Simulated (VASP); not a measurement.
# Which native defect does GePd form most easily?, part 2 of 2

Which native defect is cheapest in GePd, and how does that change with the growth condition? The start is a cell from a database of measured crystal structures.

VASP 6.6.1, plane waves and PAW; the level of theory is named at each step.

So far, formation energy of the neutral defect (eV): step 7 (this defect's formation energies, 31 atoms, defect vacancy …) 1.71.

## (8) Relaxing the defect, 31 atoms, defect Ge vacancy

This step: PBEsol; plane waves and PAW (Pd, Ge) (VASP 6.6.1).

System of this step: Ge15Pd16. The cell holds 31 atoms: 16 Pd and 15 Ge. Cell: a = 9.170 Å, b = 9.170 Å, c = 9.170 Å, α = 102.6°, β = 134.4°, γ = 94.8°. It derives from GePd. Nearest the centre at fractional (0.835, 0.617, 0.532): Pd15 at 2.48 Å, Pd7 at 2.53 Å, Pd5 at 2.53 Å, Pd9 at 2.60 Å, Pd11 at 2.60 Å, Pd2 at 2.64 Å, Ge23 at 2.95 Å, Ge21 at 2.95 Å.

The input, INCAR:

```
SYSTEM = Ge15Pd16
PREC = Normal
ENCUT = 300
EDIFF = 1E-05
NELM = 120
ISMEAR = 1
SIGMA = 0.2
LREAL = Auto
ALGO = Fast
GGA = PS
LORBIT = 11
LWAVE = .FALSE.
LCHARG = .TRUE.
KPAR = 4
NCORE = 2
IBRION = 2
NSW = 50
ISIF = 2
EDIFFG = -0.03
POTIM = 0.4
MAXMIX = 40
ISYM = 2
```

The input, POSCAR:

```
Ge15Pd16
1.0
   -5.7353034346      3.5540955069      6.2095534371
    5.7353034346     -3.5540955069      6.2095534371
    5.7353034346      3.5540955069     -6.2095534371
Pd Ge
16 15
Direct
    0.5302658300      0.4027106600      0.6224448300
    0.0302658300      0.9027106600      0.6224448300
    0.0302658300      0.4027106600      0.1224448300
    0.5302658300      0.9027106600      0.1224448300
    0.4697341700      0.5972893400      0.3775551700
    0.9697341700      0.0972893400      0.3775551700
    0.9697341700      0.5972893400      0.8775551700
    0.4697341700      0.0972893400      0.8775551700
    0.5302658300      0.4078209900      0.1275551700
    0.0302658300      0.9078209900      0.1275551700
    0.0302658300      0.4078209900      0.6275551700
    0.5302658300      0.9078209900      0.6275551700
    0.4697341700      0.5921790100      0.8724448300
    0.9697341700      0.0921790100      0.8724448300
    0.9697341700      0.5921790100      0.3724448300
    0.4697341700      0.0921790100      0.3724448300
    0.3348414800      0.1170934000      0.5322519200
    0.3348414800      0.6170934000      0.0322519200
    0.8348414800      0.1170934000      0.0322519200
    0.1651585200      0.3829066000      0.4677480800
    0.6651585200      0.8829066000      0.4677480800
    0.6651585200      0.3829066000      0.9677480800
    0.1651585200      0.8829066000      0.9677480800
    0.3348414800      0.3025895600      0.2177480800
    0.8348414800      0.8025895600      0.2177480800
    0.8348414800      0.3025895600      0.7177480800
    0.3348414800      0.8025895600      0.7177480800
    0.6651585200      0.6974104400      0.7822519200
    0.1651585200      0.1974104400      0.7822519200
    0.1651585200      0.6974104400      0.2822519200
    0.6651585200      0.1974104400      0.2822519200
```

The input, KPOINTS:

```
Automatic mesh
0
Gamma
4 4 4
0 0 0
```

The projector-augmented-wave data sets are Pd and Ge (PBE family, release 64).

Launch:

```sh
mpirun -np 8 vasp_std
```

Elapsed: 9 min, on 8 MPI ranks of Intel Xeon 6975P-C (Granite Rapids), shared host; peak memory 3 GiB.

Step by step:

| step | energy less that of the first step (eV) | largest force (eV/Å) |
| --- | --- | --- |
| 1 | 0.0000 | 0.7046 |
| 2 | -0.0897 | 0.4842 |
| 3 | -0.1433 | 0.1943 |
| 4 | -0.1442 | 0.1944 |
| 5 | -0.1616 | 0.1153 |
| 6 | -0.1680 | 0.1370 |
| 7 | -0.1751 | 0.0834 |
| 8 | -0.1804 | 0.1149 |
| 9 | -0.1805 | 0.1071 |
| 10 | -0.1805 | 0.1113 |
| 11 | -0.1836 | 0.0416 |
| 12 | -0.1839 | 0.0357 |
| 13 | -0.1839 | 0.0441 |
| 14 | -0.1839 | 0.0409 |
| 15 | -0.1846 | 0.0157 |

The atoms that moved most (Å):

| atom | dx | dy | dz | length |
| --- | --- | --- | --- | --- |
| Ge21 | -0.092 | 0.047 | -0.050 | 0.115 |
| Ge23 | -0.092 | -0.047 | -0.050 | 0.115 |
| Ge31 | 0.042 | 0.000 | 0.057 | 0.071 |
| Pd16 | -0.055 | 0.000 | -0.003 | 0.055 |
| Ge25 | 0.026 | 0.024 | -0.035 | 0.049 |
| Ge27 | 0.026 | -0.024 | -0.035 | 0.049 |
| Pd4 | 0.035 | 0.000 | 0.032 | 0.048 |
| Pd3 | -0.042 | 0.000 | -0.022 | 0.047 |

The relaxed structure:

```xyz
31
Lattice="-5.7353 3.5541 6.2096 5.7353 -3.5541 6.2096 5.7353 3.5541 -6.2096" Properties=species:S:1:pos:R:3 pbc="T T T"
Pd    2.8350    2.6656    1.9305
Pd    8.6126   -0.8885    1.9515
Pd    2.7968   -0.8885    1.9063
Pd    2.8736   -0.8885    8.1697
Pd    2.9286    0.9153    4.2762
Pd   -2.8499    4.4335    4.2994
Pd    2.9286    4.4159    4.2762
Pd    2.8854    4.4517   -1.9102
Pd    0.0538    0.8687    5.0332
Pd    5.7509   -2.6430    5.0252
Pd    5.7891    0.9084   -1.1764
Pd    5.7509    0.8660    5.0252
Pd    5.7381    2.6656    1.1781
Pd   -0.0384    6.2197    1.1865
Pd    0.0002    2.6656    7.3830
Pd   -0.0838    2.6656    1.1739
Ge    1.8045    2.6656   -0.4693
Ge    1.8305   -0.8885    5.6815
Ge   -3.9605    2.6656    5.7120
Ge    3.9528    0.8730    0.4950
Ge    3.8396    0.9357    6.6582
Ge    3.9528    4.4581    0.4950
Ge    9.5749    0.8414    0.4487
Ge    1.0535    0.9096    2.6408
Ge    1.0896    0.9124    8.7811
Ge    1.0535    4.4215    2.6408
Ge    6.8249    0.8646    2.5715
Ge    4.6810    2.6656    3.5999
Ge    4.6797    2.6656   -2.5761
Ge    4.6350   -0.8885    3.5741
Ge   -1.0219    2.6656    3.6605
```

Numbers from this step:

```yaml
electronic_cycles: 109
electrons: 220
free_energy_toten: -184.0118 eV
energy_at_zero_smearing: -184.0099 eV
fermi_energy: 7.695 eV
```

Valence density in the ac plane at fractional y = 0.617, through the centre, with atoms of Pd and Ge within 0.45 Å of it. It is the smooth field of the valence electrons, not physical close to the nuclei.

Ten even steps from '0' (0.0 e/Å³) to '9' (5.3 e/Å³), each cell a mean:
```
44210000000124431000000002
85200000001268520000000136
73100000002697310000000269
31000000014773100000001477
10000000023431000000002442
00000000011100000000001110
00000000000000000000000000
00000000000000000000000000
00000000000000000000000000
00000000000000000000000000
00000000000000000000000000
11110000000001221000000000
44310000000024531000000002
85200000001368620000000026
73100000002697310000000269
31000000014763100000001477
10000000023321000000001343
00000000011100000000001110
00000000000000000000000000
00000000000000000000000000
00000000000000000000000000
00000000000000000000000000
00000000000000000000000000
12110000000001111000000000
```
Columns run along a (9.2 Å), rows up along c (9.2 Å). Atoms in or near the plane, at fractional coordinates: Pd at (0.47, 0.38), Pd at (0.97, 0.88), Pd at (0.47, 0.88), Pd at (0.97, 0.38), Ge at (0.33, 0.03).

The run ended after 15 ionic steps, 0.185 eV below its first step, once the forces on the free atoms met EDIFFG = -0.03.

The 6 first neighbours (Pd) lie 2.56 Å from the site on average (2.48 to 2.64) in the perfect crystal and 2.56 Å on average after the relaxation (+0.0 %, spread from 2.46 to 2.68 Å).

## (9) Energies of this defect, 31 atoms, defect vacancy, element Ge

This step: point defect, PBEsol; plane waves and PAW (VASP 6.6.1).

Derived from the runs above.

This step gave:

* formation energy of the neutral defect: 1.577 eV

Formation energy:

| formation energy (eV) | largest move (Å) |
| --- | --- |
| 1.577 | 0.1148 |

The formation energy is the energy of the relaxed defect cell less that of the perfect cell, with each removed atom booked to its reference and each added atom taken from it.

References, in eV an atom: Ge -4.890 (crystal Fd-3m) and Pd -5.973 (crystal Fm-3m). They were run at the supercell's cutoff and functional, without U, and count each element from its own phase.

## (10) The defect cell, 32 atoms, defect Pd on the Ge site

This step: PBEsol; plane waves and PAW (Pd, Ge) (VASP 6.6.1).

System of this step: Ge15Pd17. The cell holds 32 atoms: 17 Pd and 15 Ge. Its edges and angles: a = 9.170 Å, b = 9.170 Å, c = 9.170 Å, α = 102.6°, β = 134.4°, γ = 94.8°. It derives from GePd. Nearest the centre at fractional (0.835, 0.617, 0.532): Pd17 at 0.00 Å, Pd15 at 2.48 Å, Pd7 at 2.53 Å, Pd5 at 2.53 Å, Pd9 at 2.60 Å, Pd11 at 2.60 Å, Pd2 at 2.64 Å, Ge24 at 2.95 Å.

INCAR, as its differences from that of step 8:

```diff
@@ -1,2 +1,2 @@
-SYSTEM = Ge15Pd16
+SYSTEM = Ge15Pd17
 PREC = Normal
```

POSCAR, as its differences from that of step 8:

```diff
@@ -1,2 +1,2 @@
-Ge15Pd16
+Ge15Pd17
 1.0
@@ -6,3 +6,3 @@
 Pd Ge
-16 15
+17 15
 Direct
@@ -24,2 +24,3 @@
     0.4697341700      0.0921790100      0.3724448300
+    0.8348414800      0.6170934000      0.5322519200
     0.3348414800      0.1170934000      0.5322519200
```

KPOINTS is that of step 8.

Launch:

```sh
mpirun -np 8 vasp_std
```

Elapsed: 17 min, on 8 MPI ranks; peak memory 3.1 GiB; 2.3 h of CPU time.

Step by step:

| step | energy less that of the first step (eV) | largest force (eV/Å) |
| --- | --- | --- |
| 1 | 0.0000 | 1.8234 |
| 2 | -0.3902 | 0.9086 |
| 3 | -0.5595 | 0.5525 |
| 4 | -0.6422 | 0.3579 |
| 5 | -0.6732 | 0.4440 |
| 6 | -0.7181 | 0.2441 |
| 7 | -0.7314 | 0.2817 |
| 8 | -0.7549 | 0.1346 |
| 9 | -0.7577 | 0.1781 |
| 10 | -0.7677 | 0.1231 |
| 11 | -0.7701 | 0.1450 |
| 12 | -0.7774 | 0.0648 |
| 13 | -0.7784 | 0.0696 |
| 14 | -0.7820 | 0.0480 |
| 15 | -0.7824 | 0.0464 |
| 16 | -0.7836 | 0.0324 |
| 17 | -0.7836 | 0.0320 |
| 18 | -0.7841 | 0.0166 |

The atoms that moved most (Å):

| atom | dx | dy | dz | length |
| --- | --- | --- | --- | --- |
| Pd17 | 0.231 | 0.000 | 0.017 | 0.232 |
| Pd5 | 0.085 | -0.161 | -0.132 | 0.225 |
| Pd7 | 0.085 | 0.161 | -0.132 | 0.225 |
| Ge22 | -0.150 | 0.102 | -0.075 | 0.196 |
| Ge24 | -0.150 | -0.102 | -0.075 | 0.196 |
| Pd2 | 0.034 | 0.000 | 0.164 | 0.168 |
| Ge31 | 0.083 | 0.000 | -0.073 | 0.110 |
| Pd3 | -0.030 | 0.000 | -0.082 | 0.087 |

The relaxed structure:

```xyz
32
Lattice="-5.7353 3.5541 6.2096 5.7353 -3.5541 6.2096 5.7353 3.5541 -6.2096" Properties=species:S:1:pos:R:3 pbc="T T T"
Pd    2.8208    2.6656    1.9255
Pd    8.6079   -0.8885    2.0923
Pd    2.8087   -0.8885    1.8463
Pd    2.8746   -0.8885    8.1456
Pd    2.9820    0.7280    4.1489
Pd   -2.8532    4.4171    4.3200
Pd    2.9820    4.6032    4.1489
Pd    2.8821    4.4681   -1.8895
Pd    0.0325    0.8542    5.0436
Pd    5.7483   -2.6666    5.0499
Pd    5.7678    0.9228   -1.1660
Pd    5.7483    0.8896    5.0499
Pd    5.7290    2.6656    1.1963
Pd   -0.0585    6.2197    1.1956
Pd   -0.0610    2.6656    7.4143
Pd   -0.0941    2.6656    1.1838
Pd    2.0352    2.6656    5.7283
Ge    1.7788    2.6656   -0.4758
Ge    1.8145   -0.8885    5.7044
Ge   -3.9739    2.6656    5.7234
Ge    3.9325    0.8991    0.4945
Ge    3.7813    0.9902    6.6332
Ge    3.9325    4.4320    0.4945
Ge    9.5166    0.7869    0.4237
Ge    1.0386    0.9017    2.6320
Ge    1.0866    0.8947    8.8028
Ge    1.0386    4.4294    2.6320
Ge    6.8219    0.8824    2.5932
Ge    4.6138    2.6656    3.6308
Ge    4.7005    2.6656   -2.5588
Ge    4.7546   -0.8885    3.5309
Ge   -1.0244    2.6656    3.6585
```

The run ended after 18 ionic steps, 0.784 eV below its first step, once the forces on the free atoms met EDIFFG = -0.03.

The 6 first neighbours (Pd) lie 2.56 Å from the site on average (2.48 to 2.64) in the perfect crystal and 2.72 Å on average after the relaxation (+6.1 %, spread from 2.67 to 2.79 Å).

## (11) This defect's formation energies, 32 atoms, defect substitution, element Ge

This step: point defect, PBEsol; plane waves and PAW (VASP 6.6.1).

No new run; the numbers come from the runs before.

E_f is E(defect cell) less E(perfect cell), corrected for the atoms exchanged with their references.

References, in eV an atom: Ge -4.890 (crystal Fd-3m) and Pd -5.973 (crystal Fm-3m). They were run at the supercell's cutoff and functional, without U, and count each element from its own phase.

## (12) Relaxing the defect, 32 atoms, defect Ge on the Pd site

This step: PBEsol; plane waves and PAW (Ge, Pd) (VASP 6.6.1).

System of this step: Ge17Pd15. The cell holds 32 atoms: 17 Ge and 15 Pd. Cell: a = 9.170 Å, b = 9.170 Å, c = 9.170 Å, α = 102.6°, β = 134.4°, γ = 94.8°. It derives from GePd. Nearest the centre at fractional (0.530, 0.403, 0.622): Ge1 at 0.00 Å, Ge14 at 2.48 Å, Ge8 at 2.53 Å, Ge6 at 2.53 Å, Ge12 at 2.60 Å, Ge10 at 2.60 Å, Ge3 at 2.64 Å, Pd23 at 2.95 Å.

INCAR, as its differences from that of step 10:

```diff
@@ -1,2 +1,2 @@
-SYSTEM = Ge15Pd17
+SYSTEM = Ge17Pd15
 PREC = Normal
```

The input, POSCAR:

```
Ge17Pd15
1.0
   -5.7353034346      3.5540955069      6.2095534371
    5.7353034346     -3.5540955069      6.2095534371
    5.7353034346      3.5540955069     -6.2095534371
Ge Pd
17 15
Direct
    0.5302658300      0.4027106600      0.6224448300
    0.8348414800      0.6170934000      0.5322519200
    0.3348414800      0.1170934000      0.5322519200
    0.3348414800      0.6170934000      0.0322519200
    0.8348414800      0.1170934000      0.0322519200
    0.1651585200      0.3829066000      0.4677480800
    0.6651585200      0.8829066000      0.4677480800
    0.6651585200      0.3829066000      0.9677480800
    0.1651585200      0.8829066000      0.9677480800
    0.3348414800      0.3025895600      0.2177480800
    0.8348414800      0.8025895600      0.2177480800
    0.8348414800      0.3025895600      0.7177480800
    0.3348414800      0.8025895600      0.7177480800
    0.6651585200      0.6974104400      0.7822519200
    0.1651585200      0.1974104400      0.7822519200
    0.1651585200      0.6974104400      0.2822519200
    0.6651585200      0.1974104400      0.2822519200
    0.0302658300      0.9027106600      0.6224448300
    0.0302658300      0.4027106600      0.1224448300
    0.5302658300      0.9027106600      0.1224448300
    0.4697341700      0.5972893400      0.3775551700
    0.9697341700      0.0972893400      0.3775551700
    0.9697341700      0.5972893400      0.8775551700
    0.4697341700      0.0972893400      0.8775551700
    0.5302658300      0.4078209900      0.1275551700
    0.0302658300      0.9078209900      0.1275551700
    0.0302658300      0.4078209900      0.6275551700
    0.5302658300      0.9078209900      0.6275551700
    0.4697341700      0.5921790100      0.8724448300
    0.9697341700      0.0921790100      0.8724448300
    0.9697341700      0.5921790100      0.3724448300
    0.4697341700      0.0921790100      0.3724448300
```

KPOINTS is that of step 10.

The projector-augmented-wave data sets are Ge and Pd (PBE family, release 64).

Launch:

```sh
mpirun -np 8 vasp_std
```

Elapsed: 7.5 min, on 8 MPI ranks; peak memory 3 GiB; 60 min of CPU time.

Step by step:

| step | energy less that of the first step (eV) | largest force (eV/Å) |
| --- | --- | --- |
| 1 | 0.0000 | 0.9618 |
| 2 | -0.1340 | 0.5277 |
| 3 | -0.1993 | 0.3497 |
| 4 | -0.2211 | 0.1810 |
| 5 | -0.2309 | 0.1448 |
| 6 | -0.2358 | 0.0712 |
| 7 | -0.2373 | 0.0539 |
| 8 | -0.2373 | 0.0556 |
| 9 | -0.2389 | 0.0358 |
| 10 | -0.2391 | 0.0332 |
| 11 | -0.2392 | 0.0595 |
| 12 | -0.2392 | 0.0393 |
| 13 | -0.2392 | 0.0499 |
| 14 | -0.2392 | 0.0406 |
| 15 | -0.2400 | 0.0291 |

The atoms that moved most (Å):

| atom | dx | dy | dz | length |
| --- | --- | --- | --- | --- |
| Ge10 | -0.061 | -0.074 | 0.035 | 0.102 |
| Ge12 | -0.061 | 0.074 | 0.035 | 0.102 |
| Ge14 | 0.084 | 0.000 | 0.048 | 0.096 |
| Ge3 | -0.031 | 0.000 | -0.082 | 0.088 |
| Ge6 | -0.017 | -0.050 | -0.050 | 0.073 |
| Ge8 | -0.017 | 0.050 | -0.050 | 0.073 |
| Pd30 | -0.027 | 0.000 | -0.041 | 0.049 |
| Pd22 | 0.016 | 0.026 | -0.030 | 0.043 |

The relaxed structure:

```xyz
32
Lattice="-5.7353 3.5541 6.2096 5.7353 -3.5541 6.2096 5.7353 3.5541 -6.2096" Properties=species:S:1:pos:R:3 pbc="T T T"
Ge    2.8534    2.6656    1.9311
Ge    1.8340    2.6656    5.7269
Ge    1.7731    2.6656   -0.5809
Ge    1.8144   -0.8885    5.7461
Ge   -3.9015    2.6656    5.6898
Ge    3.9148    0.8381    0.4484
Ge    3.9174    0.8743    6.7121
Ge    3.9148    4.4930    0.4484
Ge    9.6527    0.9027    0.5025
Ge    1.0026    0.8145    2.6406
Ge    1.0591    0.8930    8.8181
Ge    1.0026    4.5166    2.6406
Ge    6.7944    0.8841    2.6085
Ge    4.7550    2.6656    3.6513
Ge    4.6827    2.6656   -2.6099
Ge    4.6759   -0.8885    3.5875
Ge   -1.0700    2.6656    3.6077
Pd    8.5685   -0.8885    1.9200
Pd    2.8137   -0.8885    1.9307
Pd    2.8392   -0.8885    8.1408
Pd    2.9019    0.8630    4.3007
Pd   -2.8221    4.4682    4.2515
Pd    2.9019    4.4681    4.3007
Pd    2.9133    4.4170   -1.9580
Pd    0.0520    0.9008    5.0440
Pd    5.7710   -2.6521    5.0482
Pd    5.7873    0.8763   -1.1656
Pd    5.7710    0.8750    5.0482
Pd    5.7049    2.6656    1.2039
Pd   -0.0566    6.2197    1.1353
Pd   -0.0433    2.6656    7.3827
Pd   -0.0133    2.6656    1.2010
```

The run ended after 15 ionic steps, 0.240 eV below its first step, once the forces on the free atoms met EDIFFG = -0.03.

The 6 first neighbours (Ge) lie 2.56 Å from the site on average (2.48 to 2.64) in the perfect crystal and 2.65 Å on average after the relaxation (+3.3 %, spread from 2.56 to 2.73 Å).

## (13) Energies of this defect, 32 atoms, defect substitution, element Pd

This step: point defect, PBEsol; plane waves and PAW (VASP 6.6.1).

Derived from the runs above.

E_f is E(defect cell) less E(perfect cell), corrected for the atoms exchanged with their references.

References, in eV an atom: Ge -4.890 (crystal Fd-3m) and Pd -5.973 (crystal Fm-3m). They were run at the supercell's cutoff and functional, without U, and count each element from its own phase.

## (14) The defect cell, 33 atoms, defect interstitial Pd

This step: PBEsol; plane waves and PAW (Pd, Ge) (VASP 6.6.1).

System of this step: Ge16Pd17. The cell holds 33 atoms: 17 Pd and 16 Ge. Its edges and angles: a = 9.170 Å, b = 9.170 Å, c = 9.170 Å, α = 102.6°, β = 134.4°, γ = 94.8°. It derives from GePd. Nearest the centre at fractional (0.167, 0.167, 0.250): Pd17 at 0.00 Å, Ge19 at 2.08 Å, Ge21 at 2.08 Å, Ge26 at 2.12 Å, Pd10 at 2.20 Å, Pd16 at 2.39 Å, Pd14 at 2.39 Å, Ge22 at 2.50 Å.

INCAR, as its differences from that of step 12:

```diff
@@ -1,2 +1,2 @@
-SYSTEM = Ge17Pd15
+SYSTEM = Ge16Pd17
 PREC = Normal
```

The input, POSCAR:

```
Ge16Pd17
1.0
   -5.7353034346      3.5540955069      6.2095534371
    5.7353034346     -3.5540955069      6.2095534371
    5.7353034346      3.5540955069     -6.2095534371
Pd Ge
17 16
Direct
    0.5302658300      0.4027106600      0.6224448300
    0.0302658300      0.9027106600      0.6224448300
    0.0302658300      0.4027106600      0.1224448300
    0.5302658300      0.9027106600      0.1224448300
    0.4697341700      0.5972893400      0.3775551700
    0.9697341700      0.0972893400      0.3775551700
    0.9697341700      0.5972893400      0.8775551700
    0.4697341700      0.0972893400      0.8775551700
    0.5302658300      0.4078209900      0.1275551700
    0.0302658300      0.9078209900      0.1275551700
    0.0302658300      0.4078209900      0.6275551700
    0.5302658300      0.9078209900      0.6275551700
    0.4697341700      0.5921790100      0.8724448300
    0.9697341700      0.0921790100      0.8724448300
    0.9697341700      0.5921790100      0.3724448300
    0.4697341700      0.0921790100      0.3724448300
    0.1666666700      0.1666666700      0.2500000000
    0.8348414800      0.6170934000      0.5322519200
    0.3348414800      0.1170934000      0.5322519200
    0.3348414800      0.6170934000      0.0322519200
    0.8348414800      0.1170934000      0.0322519200
    0.1651585200      0.3829066000      0.4677480800
    0.6651585200      0.8829066000      0.4677480800
    0.6651585200      0.3829066000      0.9677480800
    0.1651585200      0.8829066000      0.9677480800
    0.3348414800      0.3025895600      0.2177480800
    0.8348414800      0.8025895600      0.2177480800
    0.8348414800      0.3025895600      0.7177480800
    0.3348414800      0.8025895600      0.7177480800
    0.6651585200      0.6974104400      0.7822519200
    0.1651585200      0.1974104400      0.7822519200
    0.1651585200      0.6974104400      0.2822519200
    0.6651585200      0.1974104400      0.2822519200
```

KPOINTS is that of step 12.

PAW data sets: Pd and Ge (PBE family, release 64).

Launch:

```sh
mpirun -np 8 vasp_std
```

Elapsed: 16 min, on 8 MPI ranks; peak memory 3.1 GiB; 2.1 h of CPU time.

The run ended after 23 ionic steps, 4.845 eV below its first step, once the forces on the free atoms met EDIFFG = -0.03.

After the relaxation Pd has moved 0.36 Å from its start, and its nearest atoms are 4 Ge and 3 Pd at 2.34 to 2.65 Å.

## (15) This defect's formation energies, 33 atoms, defect interstitial

This step: point defect, PBEsol; plane waves and PAW (VASP 6.6.1).

Derived from the runs above.

E_f is E(defect cell) less E(perfect cell), corrected for the atoms exchanged with their references.

References, in eV an atom: Ge -4.890 (crystal Fd-3m) and Pd -5.973 (crystal Fm-3m). They were run at the supercell's cutoff and functional, without U, and count each element from its own phase.

## (16) All defects in both limits

This step: native point defects, PBEsol; plane waves and PAW (VASP 6.6.1).

No new run; the numbers come from the runs before.

Neutral cells; the limits come from the host's formation enthalpy alone. Formation energies:

| defect | charge | formation energy, Pd-rich (eV) | formation energy, Ge-rich (eV) |
| --- | --- | --- | --- |
| Pd vacancy | 0 | 1.705 | 0.662 |
| Ge vacancy | 0 | 0.535 | 1.577 |
| Pd on the Ge site | 0 | -0.011 | 2.074 |
| Ge on the Pd site | 0 | 3.487 | 1.402 |
| interstitial Pd | 0 | 1.091 | 2.133 |

## (17) Summary of results

```json
{
 "host formation enthalpy": "-0.521 eV/atom"
}
```

What this shows: In the Pd-rich limit the cheapest defect is the Pd on the Ge site, at -0.01 eV, which is zero within the error of this cell. In the Ge-rich limit the cheapest defect is the Pd vacancy, at 0.66 eV. The supercell of 32 atoms is small. Potential shifts are not applied, only the charges listed were run, and a negative energy can also mean that the host's structure gives way. Each defect was run on one site, no other kinds were tried, and all belong to one structure, the phase of space group Pnma. The limits are set by the pure elements; where other compounds of the two lie between, the true range is narrower and the order of defects can differ.

[Lines on the potential files, build, host, timing and source positions are cut from VASP's logs without a mark.]

[Logs are printed without paths, hosts, clocks, repeated set-up lines and the standing remarks that a program may print on its own settings, such as how far it seeks lower states.]

[Hosts, paths, dates, database ids (printed as entryN), source tags and the programs' standing remarks are cut or masked in the printed files.]

[Runs that stopped without an error message from VASP are left out.]

[In band tables of VASP the shares of atoms and orbitals are scaled to a sum of 1 inside the atoms' spheres.]
